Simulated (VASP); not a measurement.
**Relaxed cell of CoTe: a test of cutoff and mesh**

How far does the relaxed cell of CoTe depend on cutoff and k mesh? The starting structure is a measured crystal structure from the Crystallography Open Database. The first relaxation on each setting starts from this cell expanded by 3 % in volume.

Method: Kohn-Sham DFT with plane waves and PAW; PBEsol, in VASP 6.6.1.

The database entry behind the starting cell differs from later determinations by our own check (0.1 to 0.3 % short, probably kX units), so it need not match the best structure at ambient conditions.

## Step 1: The structure

The structure is hexagonal, space group P6_3/mmc (No. 194). Conventional cell: a = 3.886 Å, b = 3.886 Å, c = 5.360 Å, α = 90.00°, β = 90.00°, γ = 120.00°. Nearest to Te lie 6 Co at 2.61 Å. Nearest to Co lie 6 Te at 2.61 Å and 2 Co at 2.68 Å. Farther neighbours and most contacts between anions are not listed.

As a file:

```
Te Co
1.0
     3.88600    0.00000    0.00000
    -1.94300    3.36537    0.00000
     0.00000    0.00000    5.36000
Te Co
2 2
Direct
  0.66667 0.33333 0.75000
  0.33333 0.66667 0.25000
  0.00000 0.00000 0.50000
  0.00000 0.00000 0.00000
```

## Step 2: Reference relaxation

This run starts from the cell of an earlier relaxation, which isn't shown; the restart sets up the plane waves anew.

Input file INCAR:

```
SYSTEM = CoTe
PREC = Accurate
ENCUT = 450
EDIFF = 1E-06
NELM = 100
ISMEAR = 1
SIGMA = 0.15
LREAL = .FALSE.
ALGO = Normal
GGA = PS
NBANDS = 23
ISPIN = 2
MAGMOM = 0 0 2 -2
LMAXMIX = 4
LORBIT = 11
LWAVE = .FALSE.
LCHARG = .FALSE.
KPAR = 4
IBRION = 2
NSW = 50
ISIF = 3
EDIFFG = -0.004
```

Input file POSCAR:

```
CoTe
1.0
    3.8519281290      0.0000000000      0.0000000000
   -1.9259640646      3.3358676133      0.0000000000
    0.0000000000      0.0000000000      5.1984710027
Te Co
2 2
Direct
    0.6666666667      0.3333333333      0.7500000000
    0.3333333333      0.6666666667      0.2500000000
    0.0000000000      0.0000000000      0.5000000000
    0.0000000000      0.0000000000      0.0000000000
```

Input file KPOINTS:

```
Automatic mesh
0
Gamma
10 10 8
0 0 0
```

Potentials, in the order of the species: Te and Co (PBE family, release 64).

Run with:

```bash
> mpirun -np 4 vasp_std
```

The program printed:

```text
[banner, memory and clock lines left out]
running    4 mpi-ranks, on    1 nodes
 distrk:  each k-point on    1 cores,    4 groups
 distr:  one band on    1 cores,    1 groups

 POSCAR found type information on POSCAR TeCo
 POSCAR found :  2 types and       4 ions
|                                                                             |
|               ----> ADVICE to this user running VASP <----                  |
|                                                                             |
|     You enforced a specific xc type in the INCAR file but a different       |
|     [... a line on the potential file left out ...]
|     I HOPE YOU KNOW WHAT YOU ARE DOING!                                     |
|                                                                             |

 LDA part: xc-table for (Slater+PW92), standard interpolation
 POSCAR, INCAR and KPOINTS ok, starting setup
 FFT: planning ... GRIDC
 FFT: planning ... GRID_SOFT
 FFT: planning ... GRID
 WAVECAR not read
 entering main loop
       N       E                     dE             d eps       ncg     rms          rms(c)
DAV:   1     0.172741769680E+03    0.17274E+03   -0.11202E+04  6440   0.118E+03
DAV:   2    -0.128987010492E+02   -0.18564E+03   -0.17526E+03  6531   0.271E+02
DAV:   3    -0.234649506690E+02   -0.10566E+02   -0.10165E+02  8194   0.779E+01
DAV:   4    -0.237715664134E+02   -0.30662E+00   -0.30624E+00  7967   0.126E+01
DAV:   5    -0.237812240223E+02   -0.96576E-02   -0.96566E-02  9024   0.224E+00    0.173E+01
DAV:   6    -0.260159843914E+02   -0.22348E+01   -0.19419E+01  6999   0.696E+01    0.162E+01
DAV:   7    -0.230441744012E+02    0.29718E+01   -0.11635E+01  7497   0.597E+01    0.586E+00
DAV:   8    -0.230409451892E+02    0.32292E-02   -0.10671E+00  9044   0.922E+00    0.251E+00
DAV:   9    -0.230318111490E+02    0.91340E-02   -0.12607E-01  8480   0.449E+00    0.123E+00
DAV:  10    -0.230321493555E+02   -0.33821E-03   -0.59433E-03  7556   0.656E-01    0.945E-01
DAV:  11    -0.230318461889E+02    0.30317E-03   -0.74164E-03  9782   0.113E+00    0.232E-01
DAV:  12    -0.230318509922E+02   -0.48033E-05   -0.12143E-03 10031   0.456E-01    0.572E-02
DAV:  13    -0.230318581971E+02   -0.72050E-05   -0.85554E-05  9229   0.939E-02    0.511E-02
DAV:  14    -0.230318497429E+02    0.84542E-05   -0.65475E-06  7342   0.305E-02    0.240E-02
DAV:  15    -0.230318488201E+02    0.92277E-06   -0.34974E-06  6116   0.231E-02
   1 F= -.23031849E+02 E0= -.23031980E+02  d E =-.230318E+02  mag=     0.0000
[...]
2 F= -.23031837E+02 E0= -.23031967E+02  d E =0.113565E-04  mag=     0.0000
[...]
3 F= -.23031846E+02 E0= -.23031977E+02  d E =0.257104E-05  mag=    -0.0000
[...]
4 F= -.23031848E+02 E0= -.23031980E+02  d E =0.362565E-06  mag=    -0.0000
[...]
5 F= -.23031849E+02 E0= -.23031981E+02  d E =-.146540E-06  mag=    -0.0000
[...]
6 F= -.23031849E+02 E0= -.23031980E+02  d E =-.427447E-06  mag=    -0.0000
[...]
7 F= -.23031849E+02 E0= -.23031981E+02  d E =-.201439E-06  mag=     0.0000
 curvature:  -0.00 expect dE=-0.252E-07 dE for cont linesearch -0.176E-07
 ZBRENT: bisectioning
 opt :   0.0380  next Energy=   -23.031849 (dE=-0.343E-06)
 bond charge predicted
       N       E                     dE             d eps       ncg     rms          rms(c)
DAV:   1    -0.230318490308E+02    0.94210E-08   -0.15415E-08  3311   0.175E-03    0.572E-04
DAV:   2    -0.230318490518E+02   -0.20907E-07   -0.45123E-08  3283   0.384E-03
   8 F= -.23031849E+02 E0= -.23031980E+02  d E =-.231639E-06  mag=    -0.0000
 curvature:  -0.01 expect dE=-0.821E-08 dE for cont linesearch -0.661E-09
 trial: gam= 0.04875 g(F)=  0.688E-48 g(S)=  0.121E-05 ort = 0.850E-06 (trialstep = 0.808E+00)
 search vector abs. value=  0.131E-05
 reached required accuracy - stopping structural energy minimisation
```

It took 80 s on 4 MPI ranks of Intel Xeon Platinum 8488C (Sapphire Rapids), shared host; peak memory 1.1 GiB.

Lines that name or quote the potential files are left out of all logs, and their timing lines are given in words.

OUTCAR, selected parts (step 2):

```text
ion  position               nearest neighbor table
   1  0.667  0.333  0.750-   3 2.58   4 2.58   3 2.58   4 2.58   3 2.58   4 2.58   2 3.42   2 3.42
                             2 3.42   2 3.42   2 3.42   2 3.42
   2  0.333  0.667  0.250-   3 2.58   4 2.58   3 2.58   4 2.58   3 2.58   4 2.58   1 3.42   1 3.42
                             1 3.42   1 3.42   1 3.42   1 3.42
   3  0.000  0.000  0.500-   1 2.58   2 2.58   1 2.58   2 2.58   1 2.58   2 2.58   4 2.60   4 2.60

  LATTYP: Found a hexagonal cell.
 ALAT       =     3.8519281290
 C/A-ratio  =     1.3495763235

 Subroutine GETGRP returns: Found 24 space group operations
 (whereof 12 operations were pure point group operations)

The static configuration has the point symmetry D_3d.
 The point group associated with its full space group is D_6h.

 Found     70 irreducible k-points:

   k-points           NKPTS =     70   k-points in BZ     NKDIM =     70   number of bands    NBANDS=     23

   dimension x,y,z NGX =    28 NGY =   28 NGZ =   36
   dimension x,y,z NGXF=    56 NGYF=   56 NGZF=   72

   ENCUT  =  450.0 eV  33.07 Ry    5.75 a.u.   6.66  6.66  8.99*2*pi/ulx,y,z

   NELECT =      30.0000    total number of electrons

 k-points in reciprocal lattice and weights: Automatic mesh
   0.00000000  0.00000000  0.00000000       0.001
   0.10000000  0.00000000  0.00000000       0.007
   0.20000000  0.00000000  0.00000000       0.007
   0.30000000  0.00000000  0.00000000       0.007
   0.40000000  0.00000000  0.00000000       0.007
   0.50000000  0.00000000  0.00000000       0.004
   0.10000000  0.10000000  0.00000000       0.007
   0.20000000  0.10000000  0.00000000       0.015
   0.30000000  0.10000000  0.00000000       0.015
[...]
0.40000000  0.20000000  0.50000000       0.007
   0.30000000  0.30000000  0.50000000       0.007

 average (electrostatic) potential at core
       1 -84.1988       2 -84.1988       3 -76.9798       4 -76.9798

 E-fermi :  11.0447

 spin component 1
 k-point     1 :       0.0000    0.0000    0.0000
  band No.  band energies     occupation
    ...
     10       9.3348      1.00000
     11      10.1513      1.00000
     12      10.1513      1.00000
     13      10.3326      1.00000
     14      10.3326      1.00000
     15      11.6366     -0.00000
     16      12.6089     -0.00000
     17      13.2637     -0.00000
     18      13.2868     -0.00000
     19      13.2868     -0.00000
    ...

 k-point     2 :       0.1000    0.0000    0.0000
  band No.  band energies     occupation
    ...
     10       9.3725      1.00000
     11       9.8711      1.00000
     12      10.1691      1.00000
     13      10.3173      1.00000
     14      10.3340      1.00000
     15      11.5848     -0.00000
     16      12.4842     -0.00000
     17      12.7158     -0.00000
     18      13.3048     -0.00000
     19      14.3551      0.00000
    ...

 k-point     3 :       0.2000    0.0000    0.0000
  band No.  band energies     occupation
    ...
     10       9.4745      1.00000
     11       9.6296      1.00000
     12      10.0671      1.00000
     13      10.2844      1.00000
     14      10.3393      1.00000
     15      11.3851     -0.00305
     16      11.8577     -0.00000
     17      12.7713     -0.00000
     18      13.4544     -0.00000
     19      14.7160      0.00000
    ...

 k-point     4 :       0.3000    0.0000    0.0000
  band No.  band energies     occupation
    ...
     11       9.6074      1.00000
     12       9.8401      1.00000
     13      10.2464      1.00000
     14      10.3497      1.00000
     15      10.9077      1.01368
     16      11.3002     -0.01841
     17      12.5760     -0.00000
     18      13.7075     -0.00000
     19      14.5682      0.00000
     20      16.2984      0.00000
    ...

 k-point     5 :       0.4000    0.0000    0.0000
  band No.  band energies     occupation
    ...
     12       9.7199      1.00000
     13      10.1656      1.00000
     14      10.3252      1.00000
     15      10.3637      1.00000
     16      10.9710      0.86543
     17      12.4098     -0.00000
     18      13.9146     -0.00000
     19      14.5364      0.00000
     20      15.6469      0.00000
     21      15.9615      0.00000
    ...

 k-point     6 :       0.5000    0.0000    0.0000
  band No.  band energies     occupation
    ...
     12       9.7638      1.00000
     13       9.9444      1.00000
     14      10.2433      1.00000
     15      10.3712      1.00000
     16      10.8787      1.03295
     17      12.3616     -0.00000
     18      13.9907     -0.00000
     19      14.5737      0.00000
     20      15.3703      0.00000
     21      15.7763      0.00000
    ...

  Total       -0.0045231     -0.0045231      0.0077112      0.0000000     -0.0000000      0.0000000
  in kB       -0.1084870     -0.1084870      0.1849544      0.0000000     -0.0000000      0.0000000
  external PRESSURE =      -0.0106732 kB  Pullay stress =       0.0000000 kB

  energy-cutoff  :      450.00
  volume of cell :       66.80
      direct lattice vectors                 reciprocal lattice vectors
     3.851945341 -0.000000000  0.000000000     0.259609084  0.149885374  0.000000000
    -1.925972671  3.335882520  0.000000000     0.000000000  0.299770749  0.000000000
     0.000000000  0.000000000  5.198520013     0.000000000  0.000000000  0.192362441

 POSITION                                       TOTAL-FORCE (eV/Angst)
 -----------------------------------------------------------------------------------
      1.92597      1.11196      3.89889        -0.000000      0.000000      0.000000
     -0.00000      2.22392      1.29963        -0.000000     -0.000000      0.000000
      0.00000      0.00000      2.59926         0.000000      0.000000      0.000000
      0.00000      0.00000      0.00000         0.000000      0.000000      0.000000
 -----------------------------------------------------------------------------------
    total drift:                               -0.000000      0.000000      0.000000

  FREE ENERGIE OF THE ION-ELECTRON SYSTEM (eV)
  ---------------------------------------------------
  free  energy   TOTEN  =       -23.0318490518 eV

  energy  without entropy=      -23.0322433330  energy(sigma->0) =      -23.03198048

 reached required accuracy - stopping structural energy minimisation

 total charge
# of ion       s       p       d       tot
------------------------------------------
    1        1.351   1.925   0.128   3.404
    2        1.351   1.925   0.128   3.404
    3        0.402   0.459   7.545   8.406
    4        0.402   0.459   7.545   8.406
--------------------------------------------------
tot          3.505   4.768  15.347  23.620

 magnetization (x)
# of ion       s       p       d       tot
------------------------------------------
    1        0.000   0.000   0.000   0.000
    2        0.000   0.000   0.000   0.000
    3       -0.000   0.000   0.000   0.000
    4        0.000  -0.000  -0.000  -0.000
--------------------------------------------------
tot          0.000   0.000   0.000   0.000

[... 1 further part left out ...]
```

The moments of the start collapse, so the state is non-magnetic; other starts or orders were not tried. The PAW data sets were made with PBE, which is usual practice but a small mismatch for other functionals. The run keeps the 24 symmetry operations of its start, so it cannot find a distortion of lower symmetry.

The reference relaxation ends at 16.700 Å³ an atom.

## Step 3: Relaxation with a cutoff of 270 eV

Against step 2 the input has ENCUT = 270. This run starts from the cell of an earlier relaxation, which isn't shown; the restart sets up the plane waves anew.

INCAR: that of step 2 with these lines changed.

```diff
@@ -2,3 +2,3 @@
 PREC = Accurate
-ENCUT = 450
+ENCUT = 270
 EDIFF = 1E-06
```

Input file POSCAR:

```
CoTe
1.0
    3.8492564434      0.0000000000      0.0000000000
   -1.9246282217      3.3335538657      0.0000000000
    0.0000000000      0.0000000000      5.1973325995
Te Co
2 2
Direct
    0.6666666667      0.3333333333      0.7500000000
    0.3333333333      0.6666666667      0.2500000000
    0.0000000000      0.0000000000      0.5000000000
    0.0000000000      0.0000000000      0.0000000000
```

KPOINTS is that of step 2.

Run with:

```bash
> mpirun -np 4 vasp_std
```

The program printed:

```text
[banner, memory and clock lines left out]
running    4 mpi-ranks, on    1 nodes
[...]
[... a notice as in an earlier step ...]

 LDA part: xc-table for (Slater+PW92), standard interpolation
 POSCAR, INCAR and KPOINTS ok, starting setup
[...]
entering main loop
       N       E                     dE             d eps       ncg     rms          rms(c)
DAV:   1     0.127494848359E+03    0.12749E+03   -0.80993E+03  6512   0.765E+02
DAV:   2    -0.168626072475E+02   -0.14436E+03   -0.13598E+03  6713   0.218E+02
DAV:   3    -0.236043373881E+02   -0.67417E+01   -0.65858E+01  8032   0.547E+01
DAV:   4    -0.237654319946E+02   -0.16109E+00   -0.16085E+00  8104   0.885E+00
[...]
DAV:  14    -0.230333559610E+02    0.65262E-05   -0.53912E-06  7166   0.250E-02    0.248E-02
DAV:  15    -0.230333541266E+02    0.18344E-05   -0.24740E-06  5740   0.141E-02    0.785E-03
DAV:  16    -0.230333542220E+02   -0.95345E-07   -0.12290E-06  3738   0.139E-02
   1 F= -.23033354E+02 E0= -.23033477E+02  d E =-.230334E+02  mag=    -0.0000
[...]
DAV:   8    -0.230330933248E+02    0.53723E-07   -0.37615E-06  6140   0.122E-02
   2 F= -.23033093E+02 E0= -.23033221E+02  d E =0.260897E-03  mag=     0.0000
 trial-energy change:    0.000261  1 .order    0.000308   -0.002391    0.003007
 step:   0.4559(harm=  0.4430)  dis= 0.00000  next Energy=   -23.033904 (dE=-0.550E-03)
[...]
N       E                     dE             d eps       ncg     rms          rms(c)
DAV:   1    -0.230421379860E+02   -0.90446E-02   -0.10288E-01  6804   0.387E+00    0.784E-01
DAV:   2    -0.230546050505E+02   -0.12467E-01   -0.12152E-01  7378   0.519E+00    0.106E+00
DAV:   3    -0.230343355962E+02    0.20269E-01   -0.53870E-02  7364   0.359E+00    0.190E-01
DAV:   4    -0.230339791962E+02    0.35640E-03   -0.20317E-03  6706   0.281E-01    0.816E-02
DAV:   5    -0.230339111305E+02    0.68066E-04   -0.10305E-04  9123   0.135E-01    0.443E-02
DAV:   6    -0.230339048074E+02    0.63231E-05   -0.85553E-06  6699   0.191E-02    0.237E-02
DAV:   7    -0.230339019067E+02    0.29006E-05   -0.18579E-06  4666   0.174E-02    0.429E-03
DAV:   8    -0.230339019891E+02   -0.82373E-07   -0.10470E-06  3937   0.649E-03
   3 F= -.23033902E+02 E0= -.23034026E+02  d E =-.547767E-03  mag=     0.0000
[...]
reached required accuracy - stopping structural energy minimisation
```

The job ended after 47 s (4 MPI ranks; peak memory 0.78 GiB; 2.9 min of CPU time).

From OUTCAR (step 3):

```text
  Total        0.0142372      0.0142372     -0.0102687      0.0000000      0.0000000      0.0000000
  in kB        0.3434868      0.3434868     -0.2477429      0.0000000      0.0000000      0.0000000
  external PRESSURE =       0.1464102 kB  Pullay stress =       0.0000000 kB

 POSITION                                       TOTAL-FORCE (eV/Angst)
 -----------------------------------------------------------------------------------
      1.92203      1.10969      3.89201         0.000000     -0.000000      0.000000
     -0.00000      2.21937      1.29734        -0.000000      0.000000      0.000000
      0.00000     -0.00000      2.59467        -0.000000      0.000000      0.000000
      0.00000      0.00000      0.00000        -0.000000     -0.000000      0.000000
 -----------------------------------------------------------------------------------
    total drift:                               -0.000000      0.000000      0.000000

  FREE ENERGIE OF THE ION-ELECTRON SYSTEM (eV)
  ---------------------------------------------------
  free  energy   TOTEN  =       -23.0339019891 eV

  energy  without entropy=      -23.0342744828  energy(sigma->0) =      -23.03402615

 magnetization (x)
# of ion       s       p       d       tot
------------------------------------------
    1        0.000   0.000   0.000   0.000
    2        0.000   0.000   0.000   0.000
    3       -0.000   0.000  -0.000  -0.000
    4        0.000  -0.000   0.000   0.000
--------------------------------------------------
tot          0.000   0.000   0.000   0.000

[... 2 parts as in an earlier step ...]

[... 2 further parts left out ...]
[key lines of the parts left out:]
E-fermi :  11.1448
```

With a cutoff of 270 eV the cell ends at 16.602 Å³ an atom, -0.58 % from the reference.

## Step 4: Relaxation with a 6×6×4 mesh

Against step 2 the input has a 6×6×4 mesh. This run starts from the cell of an earlier relaxation, which isn't shown; the restart sets up the plane waves anew.

INCAR: that of step 3 with these lines changed.

```diff
@@ -2,3 +2,3 @@
 PREC = Accurate
-ENCUT = 270
+ENCUT = 450
 EDIFF = 1E-06
```

Input file POSCAR:

```
CoTe
1.0
    3.8432641339      0.0000000000      0.0000000000
   -1.9216320670      3.3283643734      0.0000000000
    0.0000000000      0.0000000000      5.2177803956
Te Co
2 2
Direct
    0.6666666667      0.3333333333      0.7500000000
    0.3333333333      0.6666666667      0.2500000000
    0.0000000000      0.0000000000      0.5000000000
    0.0000000000      0.0000000000      0.0000000000
```

Input file KPOINTS:

```
Automatic mesh
0
Gamma
6 6 4
0 0 0
```

Run with:

```bash
> mpirun -np 4 vasp_std
```

The program printed:

```text
[... set-up lines as in an earlier step ...]
 entering main loop
       N       E                     dE             d eps       ncg     rms          rms(c)
DAV:   1     0.174852639322E+03    0.17485E+03   -0.11356E+04  1932   0.118E+03
DAV:   2    -0.128586221782E+02   -0.18771E+03   -0.17744E+03  1974   0.273E+02
DAV:   3    -0.234494835306E+02   -0.10591E+02   -0.10197E+02  2443   0.771E+01
DAV:   4    -0.237622452118E+02   -0.31276E+00   -0.31211E+00  2397   0.128E+01
[...]
DAV:  15    -0.230160689743E+02   -0.41383E-05   -0.15189E-05  2318   0.578E-02    0.129E-02
DAV:  16    -0.230160715515E+02   -0.25772E-05   -0.15139E-05  1920   0.530E-02    0.591E-03
DAV:  17    -0.230160720962E+02   -0.54472E-06   -0.65376E-06  1574   0.329E-02
   1 F= -.23016072E+02 E0= -.23013091E+02  d E =-.230161E+02  mag=     0.0000
[...]
reached required accuracy - stopping structural energy minimisation
```

Run time: 28 s. Hardware: 4 MPI ranks; peak memory 0.8 GiB; 93 s of CPU time.

OUTCAR, selected parts (step 4):

```text
  Total       -0.0117564     -0.0117564      0.0029846      0.0000000     -0.0000000     -0.0000000
  in kB       -0.2822071     -0.2822071      0.0716452      0.0000000     -0.0000000     -0.0000000
  external PRESSURE =      -0.1642563 kB  Pullay stress =       0.0000000 kB

 POSITION                                       TOTAL-FORCE (eV/Angst)
 -----------------------------------------------------------------------------------
      1.92163      1.10945      3.91334         0.000000     -0.000000      0.000000
     -0.00000      2.21891      1.30445         0.000000      0.000000      0.000000
      0.00000      0.00000      2.60889        -0.000000      0.000000      0.000000
      0.00000      0.00000      0.00000        -0.000000      0.000000      0.000000
 -----------------------------------------------------------------------------------
    total drift:                               -0.000000      0.000000      0.000000

  FREE ENERGIE OF THE ION-ELECTRON SYSTEM (eV)
  ---------------------------------------------------
  free  energy   TOTEN  =       -23.0160720962 eV

  energy  without entropy=      -23.0071284909  energy(sigma->0) =      -23.01309089

[... 2 parts as in an earlier step ...]

[... 3 further parts left out ...]
[key lines of the parts left out:]
E-fermi :  11.1224
```

With a 6×6×4 mesh the cell ends at 16.686 Å³ an atom, -0.08 % from the reference, a by -0.2 % and c by +0.4 %.

(Part 1 of 2 ends here.)

[Lines on the potential files, build, host, timing and source positions are cut from VASP's logs without a mark.]

[Logs are printed without paths, hosts, clocks, repeated set-up lines and the standing remarks that a program may print on its own settings, such as how far it seeks lower states.]

[Hosts, paths, dates, database ids (printed as entryN), source tags and the programs' standing remarks are cut or masked in the printed files.]
